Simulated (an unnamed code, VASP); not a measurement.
# Zn (Zinc) in two plane-wave programs

Wanted: the spread between two codes on one cell, functional and k mesh. Of the first pair: The structure shown is the end of the unnamed-code relaxation below.

Program: the unnamed code. Level of theory: plane waves, with VASP 6.6.1 beside it; LDA. Results are calculated unless marked as measured.

**1. Starting point**

It takes space group P6_3/mmc (No. 194, hexagonal). Conventional cell: a = 2.545 Å, b = 2.545 Å, c = 4.825 Å, α = 90.00°, β = 90.00°, γ = 120.00°. Zn has 12 Zn at 2.55 to 2.82 Å nearest.

**2. The unnamed code: relaxation, LDA**

The unnamed code runs on its PAW soft_1 files.

This run makes the geometry at which the two programs are then compared.

Contents of input.yaml:

```yaml
crystal:
  lattice:
    - [2.6528986206, 0.0, 0.0]
    - [-1.3264493103, 2.2974775991, 0.0]
    - [0.0, 0.0, 4.4416470837]
  atoms:
    - { symbol: Zn, position: [0.3333333333, 0.6666666667, 0.25] }
    - { symbol: Zn, position: [0.6666666667, 0.3333333333, 0.75] }
kpoints:
  mp_grid: { grid: [18, 18, 10] }
hamiltonian:
  xc: lda
  pseudopotentials: { kind: paw, paw: { folder: soft_1 }, xc_functional: pbe }
scf:
  occupations: { method: methfessel_paxton, width: 0.2 }
output:
  forces: true
  stress: true
  eigenvalues: true
relax:
  adjacent_minimum: "off"
  f_tol: 0.001
  max_steps: 60
  cell: { stress_tol: 0.01, fix: [volume] }
```

The run is started by

```console
dft run input.yaml --threads 4 --pin off --max-ram 10240MiB --backend cpu --events-out ev --progress --plain --runs-dir out
```

Numbers of over 12 decimals in the logs are rounded to 6 here.

Output:

```text
Engine: dft, aarch64-unknown-linux-gnu
Pseudopotentials: kind: paw
Pseudopotential: Zn, paw, valence charge 12, recommended cutoff 420 eV (normal), soft_1/Zn.paw
Functional definition: SPW92
  exchange = slater_x
  correlation = pw_c
Crystal: 2 atoms, lattice volume = 27.072 Å³
Basis set: ecut = 420 eV, 549 PW (Γ)
Bands: 16, of which v1, the nominal top of the filled ones, is band 12 counted from 1 (11 counted from 0)
Symmetry: 24 space group operations
Space group: P63/mmc (ITA 194), of the structure as read, at distance tolerance 3.0e-5 Å
k-points: 222 of 3240
Non-local potential: Zn, projectors of the file, l = 0: 2, l = 1: 2, l = 2: 3, l = 3: 1
PAW form: soft (Blöchl's): semilocal exchange-correlation on the pseudo side does not see the compensation charge
PAW frozen core: Zn, regenerated for the run's functional, and the local potential with it (the file was generated under x = pbe(κ = 0.804, μ = 0.219515), c = pbe(β = 0.066725))
PAW one-centre angular grid: Zn, 590 points (default); XC on 64 Gauss nodes
Initial density: superposition of atomic densities (chi_scale 0.1, normalization cell)
Initial wavefunctions: pseudopotential atomic-orbital guess
Functional: x = slater, c = lda
SCF iter   1: F=—  HF=-6492.833453 eV  |F-HF|=—  |Δ(HF+E_count)|=         —  Δρ=7.24e-2  dr2=1.04e0  ethr=3.10e-3  ⟨swp⟩=5.8  Hψ=20963  notcnv=0
preconditioner: auto → none  [metal: Δε(μ)=0.017 eV  Ē_g=12.994 eV  σ=0.200 eV  W_gap=0.07  n_scr=2 (ndim 8)  ℏωp=35.0 eV  f_vac=0.000  D(μ)=0.44/eV (n_scr^D=2)  sad-step TF]
SCF iter   2: F=—  HF=-6492.566685 eV  |F-HF|=—  |Δ(HF+E_count)|=   2.67e-1  S|Δr|=    0.00e0  Δρ=2.43e-2  dr2=7.36e-2  ethr=3.10e-3  ⟨swp⟩=2.0  Hψ=8742  notcnv=0  defer=3
SCF iter   3: F=—  HF=-6492.508008 eV  |F-HF|=—  |Δ(HF+E_count)|=   5.87e-2  S|Δr|=    0.00e0  Δρ=1.07e-2  dr2=2.14e-2  ethr=3.07e-4  ⟨swp⟩=2.0  Hψ=8168  notcnv=0  defer=3
SCF iter   4: F=—  HF=-6492.505583 eV  |F-HF|=—  |Δ(HF+E_count)|=   2.42e-3  S|Δr|=    0.00e0  Δρ=5.51e-3  dr2=2.44e-3  ethr=8.90e-5  ⟨swp⟩=2.0  Hψ=5957  notcnv=0  defer=3
SCF iter   5: F=—  HF=-6492.506729 eV  |F-HF|=—  |Δ(HF+E_count)|=   1.15e-3  S|Δr|=    0.00e0  Δρ=6.46e-4  dr2=3.22e-5  ethr=1.02e-5  ⟨swp⟩=2.0  Hψ=6345  notcnv=0  defer=3
SCF iter   6: F=—  HF=-6492.506742 eV  |F-HF|=—  |Δ(HF+E_count)|=   1.30e-5  S|Δr|=    0.00e0  Δρ=5.63e-5  dr2=2.60e-7  ethr=1.34e-7  ⟨swp⟩=2.0  Hψ=6212  notcnv=0  defer=3
SCF iter   7: F=-6492.506742 eV  HF=-6492.506742 eV  |F-HF|=4.17e-10  |Δ(HF+E_count)|=   8.03e-8  S|Δr|=    0.00e0  Δρ=2.46e-6  dr2=8.37e-10  ethr=4.17e-10  ⟨swp⟩=6.9  Hψ=18513  notcnv=0
SCF 1 converged in 7 iterations: F = -6492.506742 eV  dr2 = 8.37e-10
  greatest PAW one-centre occupation: 0.980 electrons in one spin orbital (limit 2), on the Zn atom at site 1 (counted from 0), in its partial waves of l = 2
relax step   1: F+E_penalty+E_count = -6492.50674202 eV  Δ(F+E_penalty+E_count) = +0.000e0 eV  max|allowed force component| = 1.758e-16 eV/Å  Δτ_max = 0.0000 Å  P = -1.585 GPa  Ω = 27.072 Å³  fix = [volume]  reactions: volume -1.585 GPa  (7 SCF iters, dr2 threshold 1.00e-7 eV, accepted)
[...]
relax step   2: F+E_penalty+E_count = -6492.50740701 eV  Δ(F+E_penalty+E_count) = -6.650e-4 eV  max|allowed force component| = 1.758e-16 eV/Å  Δτ_max = 0.0000 Å  P = -1.556 GPa  Ω = 27.072 Å³  energy of the carried Pulay correction = +1.134e-6 eV  fix = [volume]  reactions: volume -1.556 GPa  (4 SCF iters, dr2 threshold 2.00e-7 eV, accepted)
[...]
relax step   8: F+E_penalty+E_count = -6492.53147991 eV  Δ(F+E_penalty+E_count) = -1.315e-7 eV  max|allowed force component| = 1.480e-16 eV/Å  Δτ_max = 0.0000 Å  P = +0.893 GPa  Ω = 27.072 Å³  energy of the carried Pulay correction = +3.254e-5 eV  fix = [volume]  reactions: volume +0.893 GPa  (4 SCF iters, dr2 threshold 2.70e-10 eV, accepted)
[...]
relax step   9: F+E_penalty+E_count = -6492.53137201 eV  Δ(F+E_penalty+E_count) = +1.079e-4 eV  max|allowed force component| = 1.850e-16 eV/Å  Δτ_max = 0.0000 Å  P = +0.931 GPa  Ω = 27.072 Å³  fix = [volume]  reactions: volume +0.931 GPa  stress off target by 4.51e-2 GPa on what of the cell is left free  SCF on the basis re-selected at this cell (its energy is not comparable with the rows above)  (6 SCF iters)
[...]
relax step  10: F+E_penalty+E_count = -6492.53137518 eV  Δ(F+E_penalty+E_count) = -3.173e-6 eV  max|allowed force component| = 2.683e-16 eV/Å  Δτ_max = 0.0000 Å  P = +0.948 GPa  Ω = 27.072 Å³  energy of the carried Pulay correction = +1.232e-6 eV  fix = [volume]  reactions: volume +0.948 GPa  (4 SCF iters, dr2 threshold 5.08e-9 eV, accepted)
[...]
relax step  11: F+E_penalty+E_count = -6492.53137258 eV  Δ(F+E_penalty+E_count) = +2.601e-6 eV  max|allowed force component| = 3.331e-16 eV/Å  Δτ_max = 0.0000 Å  P = +0.948 GPa  Ω = 27.072 Å³  fix = [volume]  reactions: volume +0.948 GPa  stress off target by 1.19e-3 GPa on what of the cell is left free  SCF on the basis re-selected at this cell (its energy is not comparable with the rows above)  (6 SCF iters)
basis re-selected at this cell: Δ(F+E_penalty+E_count) = +2.601e-6 eV, ΔP = +0.000 GPa vs the last step (what re-selecting the basis moved, of the pressure what is left beyond the Pulay correction that the steps carried, after the strain that the cell walked since its last selection, with what the two solves' SCF thresholds leave and, on support functions, any second-order correction that the steps lacked; it is no m [...]
SCF converged after 6 iterations
Stability not checked: this state was not tested for a lower state beside it, because cold or Methfessel-Paxton smearing, or corrected tetrahedra, fill the levels in a way that the test cannot read (fill_not_monotonic; see scf.lower_state_search)
Free energy (F): -6492.531373 eV
Harris-Foulkes:  -6492.531373 eV  (|F-HF|=0.00e0)
Internal energy: -6492.532066 eV  (E = F + TS)
E sigma→0 (E₀):  -6492.531546 eV
Entropy (-TS):   0.000693 eV (0.347 meV/atom)
Fermi energy:    12.420015 eV
--- Per-component energies (eV) ---
  E_band       = 121.300863
  E_kinetic    = 299.649544
  E_local      = -3377.665460  (includes V_loc(G=0)·N_el)
  E_nonlocal   = 1636.779805
  E_hartree    = 1253.331703
  E_xc         = -158.140526
  E_vxc        = -106.628486  (∫ρ·V_xc dr)
  E_paw        = -3645.817534  (= ΣΔE_a)
  E_vpaw       = -837.497571  (= ΣTr[D̂ρ^β])
  E_aug_tail   = -0.000381  (compensation charges beyond the density's cutoff)
  E_ewald      = -2503.783503
  E_core_change = 3.114287  (= ΣΔE_core)
  E_smearing   = 0.000693  (= −TS)
  E_closure    = -0.000000  (closes the sum)
  Σ components = -6492.531373   (vs F -6492.531373, Δ=0.00e0)
--- Forces (eV/Å), atoms counted from 1 ---
  atom   1  Zn    -0.00000000    -0.00000000     0.00000000
  atom   2  Zn    -0.00000000     0.00000000     0.00000000
  max |Σ_I F_I| component: 5.55e-17 eV/Å
--- Stress (GPa, compression-positive) ---
        0.947381      -0.000000       0.000000
        0.000000       0.947381       0.000000
        0.000000       0.000000       0.949170
  P = ⅓ Tr σ = 0.9480 GPa (9.480 kbar)
--- Band table (eV; the first three rows and the last of 222) ---
  k-point 0: bands = [... 8 lower, 4.8744, 5.1097, 5.1097, 8.1114, 9.1919, 26.1797, 30.1698, 31.6576]
  k-point 1: bands = [... 8 lower, 4.8822, 5.1055, 5.1055, 7.2801, 10.1658, 25.0642, 31.3134, 31.7224]
  k-point 2: bands = [... 8 lower, 4.9039, 5.0929, 5.0929, 6.2266, 11.6549, 23.0696, 31.9139, 31.9139]
  k-point 221: bands = [... 8 lower, 5.0869, 5.0869, 13.4685, 13.4685, 14.3780, 14.3780, 15.1111, 15.1111]
--- Relaxed structure (9 steps of the walk, 9 accepted, 2 SCFs on fresh bases) ---
  F+E_penalty+E_count = -6492.53137258 eV   max|allowed force component| = 3.331e-16 eV/Å   (the final SCF, on the basis selected at the relaxed cell)
  cell:  # Å, volume = 27.0717 Å³
    - [2.545292, 0, 0.0]
    - [-1.272646, 2.204287, 0.0]
    - [0.0, 0.0, 4.825144]
  atoms:
    - { symbol: Zn, position: [0.333333, 0.666667, 0.25] }
    - { symbol: Zn, position: [0.666667, 0.333333, 0.75] }
```

It took 17 s on 4 threads of Arm Neoverse V1, shared host; peak memory 0.39 GiB.

**3. VASP: single point, LDA**

The same cell, functional (in two slightly different forms), mesh and smearing now go to VASP, with its own data sets.

Lines of VASP's logs that name or quote its potential files are left out.

Contents of INCAR:

```
SYSTEM = Zn
PREC = Accurate
ENCUT = 500
EDIFF = 1E-06
NELM = 120
ISMEAR = 1
SIGMA = 0.2
LREAL = .FALSE.
ALGO = Normal
GGA = PW92
NBANDS = 18
LORBIT = 11
LWAVE = .FALSE.
LCHARG = .FALSE.
ISIF = 2
LASPH = .TRUE.
GGA_COMPAT = .FALSE.
KPAR = 2
```

Contents of POSCAR:

```
Zn
1.0
    2.5452915624      0.0000000000      0.0000000000
   -1.2726457812      2.2042871531      0.0000000000
    0.0000000000      0.0000000000      4.8251440175
Zn
2
Direct
    0.3333333334      0.6666666668      0.2500000000
    0.6666666668      0.3333333334      0.7500000000
```

Contents of KPOINTS:

```
Automatic mesh
0
Gamma
18 18 10
0 0 0
```

PAW data sets: Zn (LDA family, release 64).

The run is started by

```console
mpirun -np 2 vasp_std
```

Output:

```text
[banner, memory and clock lines left out]
running    2 mpi-ranks, on    1 nodes
 distrk:  each k-point on    1 cores,    2 groups
 distr:  one band on    1 cores,    1 groups

 POSCAR found type information on POSCAR Zn
 POSCAR found :  1 types and       2 ions
|                                                                             |
|               ----> ADVICE to this user running VASP <----                  |
|                                                                             |
|     You enforced a specific xc type in the INCAR file but a different       |
|     [... a line on the potential file left out ...]
|     I HOPE YOU KNOW WHAT YOU ARE DOING!                                     |
|                                                                             |

 LDA part: xc-table for (Slater(with rela. corr.)+PW92), standard interpolation
 POSCAR, INCAR and KPOINTS ok, starting setup
 FFT: planning ... GRIDC
 FFT: planning ... GRID_SOFT
 FFT: planning ... GRID
 WAVECAR not read
 entering main loop
       N       E                     dE             d eps       ncg     rms          rms(c)
DAV:   1     0.105367579071E+03    0.10537E+03   -0.12310E+04  8304   0.214E+03
DAV:   2     0.893877528224E-01   -0.10528E+03   -0.10258E+03  8020   0.298E+02
DAV:   3    -0.405362838645E+01   -0.41430E+01   -0.41281E+01  8948   0.678E+01
DAV:   4    -0.407472248596E+01   -0.21094E-01   -0.21089E-01  8828   0.488E+00
DAV:   5    -0.407475028460E+01   -0.27799E-04   -0.27798E-04  8646   0.158E-01    0.526E+00
DAV:   6    -0.377992108429E+01    0.29483E+00   -0.11243E+00  8634   0.238E+01    0.366E+00
DAV:   7    -0.375690830023E+01    0.23013E-01   -0.46346E-02 10202   0.387E+00    0.183E+00
DAV:   8    -0.374675374935E+01    0.10155E-01   -0.31797E-03 10972   0.821E-01    0.551E-02
DAV:   9    -0.374672073565E+01    0.33014E-04   -0.29807E-04 10298   0.209E-01    0.298E-02
DAV:  10    -0.374672371975E+01   -0.29841E-05   -0.19793E-05  8558   0.409E-02    0.257E-03
DAV:  11    -0.374672369737E+01    0.22385E-07   -0.60312E-07  5308   0.982E-03
   1 F= -.37467237E+01 E0= -.37469686E+01  d E =0.734715E-03
```

OUTCAR, selected parts (step 3):

```text
ion  position               nearest neighbor table
   1  0.333  0.667  0.250-   2 2.82   2 2.82   2 2.82   2 2.82   2 2.82   2 2.82
   2  0.667  0.333  0.750-   1 2.82   1 2.82   1 2.82   1 2.82   1 2.82   1 2.82

  LATTYP: Found a hexagonal cell.
 ALAT       =     2.5452915624
 C/A-ratio  =     1.8957136733

 Subroutine GETGRP returns: Found 24 space group operations
 (whereof 12 operations were pure point group operations)

The static configuration has the point symmetry D_3d.
 The point group associated with its full space group is D_6h.

 Found    222 irreducible k-points:

   k-points           NKPTS =    222   k-points in BZ     NKDIM =    222   number of bands    NBANDS=     18

   dimension x,y,z NGX =    20 NGY =   20 NGZ =   36
   dimension x,y,z NGXF=    40 NGYF=   40 NGZF=   72

   ENCUT  =  500.0 eV  36.75 Ry    6.06 a.u.   4.64  4.64  8.80*2*pi/ulx,y,z

   NELECT =      24.0000    total number of electrons

 k-points in reciprocal lattice and weights: Automatic mesh
   0.00000000  0.00000000  0.00000000       0.000
   0.05555556 -0.00000000  0.00000000       0.002
   0.11111111 -0.00000000  0.00000000       0.002
   0.16666667 -0.00000000  0.00000000       0.002
   0.22222222 -0.00000000  0.00000000       0.002
   0.27777778  0.00000000  0.00000000       0.002
   0.33333333 -0.00000000  0.00000000       0.002
   0.38888889 -0.00000000  0.00000000       0.002
   0.44444444 -0.00000000  0.00000000       0.002
[...]
0.33333333  0.27777778  0.50000000       0.004
   0.33333333  0.33333333  0.50000000       0.001

 average (electrostatic) potential at core
       1 -37.4656       2 -37.4656

 E-fermi :   3.7660

 k-point     1 :       0.0000    0.0000    0.0000
  band No.  band energies     occupation
    ...
      9      -3.8295      2.00000
     10      -3.5956      2.00000
     11      -3.5956      2.00000
     12      -0.5402      2.00000
     13       0.5294      2.00000
     14      17.6435      0.00000
     15      21.7303      0.00000
     16      23.1273      0.00000
     17      23.1273      0.00000
     18      24.4061      0.00000

 k-point     2 :       0.0556   -0.0000    0.0000
  band No.  band energies     occupation
    ...
      9      -3.8401      2.00000
     10      -3.6738      2.00000
     11      -3.5947      2.00000
     12      -0.3591      2.00000
     13       0.5753      2.00000
     14      17.7590      0.00000
     15      21.0452      0.00000
     16      21.8147      0.00000
     17      22.0754      0.00000
     18      23.5081      0.00000

 k-point     3 :       0.1111   -0.0000    0.0000
  band No.  band energies     occupation
    ...
      9      -3.8693      2.00000
     10      -3.8276      2.00000
     11      -3.5933      2.00000
     12       0.1351      2.00000
     13       0.7205      2.00000
     14      18.0950      0.00000
     15      18.2088      0.00000
     16      20.5916      0.00000
     17      21.6692      0.00000
     18      22.6236      0.00000

  Total        0.3018885      0.3018885      0.2331196      0.0000000      0.0000000      0.0000000
  in kB       17.8665709     17.8665709     13.7966397      0.0000000      0.0000000      0.0000000
  external PRESSURE =      16.5099272 kB  Pullay stress =       0.0000000 kB

  energy-cutoff  :      500.00
  volume of cell :       27.07
      direct lattice vectors                 reciprocal lattice vectors
     2.545291562  0.000000000  0.000000000     0.392882299  0.226830701  0.000000000
    -1.272645781  2.204287153  0.000000000     0.000000000  0.453661402  0.000000000
     0.000000000  0.000000000  4.825144018     0.000000000  0.000000000  0.207247700

 POSITION                                       TOTAL-FORCE (eV/Angst)
 -----------------------------------------------------------------------------------
      0.00000      1.46952      1.20629        -0.000000      0.000000      0.000000
      1.27265      0.73476      3.61886         0.000000      0.000000      0.000000
 -----------------------------------------------------------------------------------
    total drift:                               -0.000000     -0.000000     -0.000000

  FREE ENERGIE OF THE ION-ELECTRON SYSTEM (eV)
  ---------------------------------------------------
  free  energy   TOTEN  =        -3.7467236974 eV

  energy  without entropy=       -3.7474584122  energy(sigma->0) =       -3.74696860

 total charge
# of ion       s       p       d       tot
------------------------------------------
    1        0.623   0.542   9.729  10.894
    2        0.623   0.542   9.729  10.894
--------------------------------------------------
tot          1.245   1.085  19.459  21.789

[... 3 further parts left out ...]
```

The run ends at a pressure of 1.65 GPa.

**4. Comparison**

Known differences besides the potentials themselves: the cutoff is 420 eV in the unnamed code and 500 eV in VASP; VASP's log shows a relativistic correction to its local exchange, the unnamed code's none; the unnamed code's pressure holds a Pulay correction, VASP's none. Total energies have different zeros and are not compared.

Both answers:

```csv
quantity,unnamed code,VASP,difference
pressure (GPa),0.95,1.65,-0.70
```

(Continued in part 2 of 2.)

[Lines on the potential files, build, host, timing and source positions are cut from VASP's logs without a mark.]

[Logs are printed without paths, hosts, clocks, repeated set-up lines and the standing remarks that a program may print on its own settings, such as how far it seeks lower states.]

[Hosts, paths, dates, database ids (printed as entryN), source tags and the programs' standing remarks are cut or masked in the printed files.]

[VASP runs that did not converge can be left out without a line of their own.]
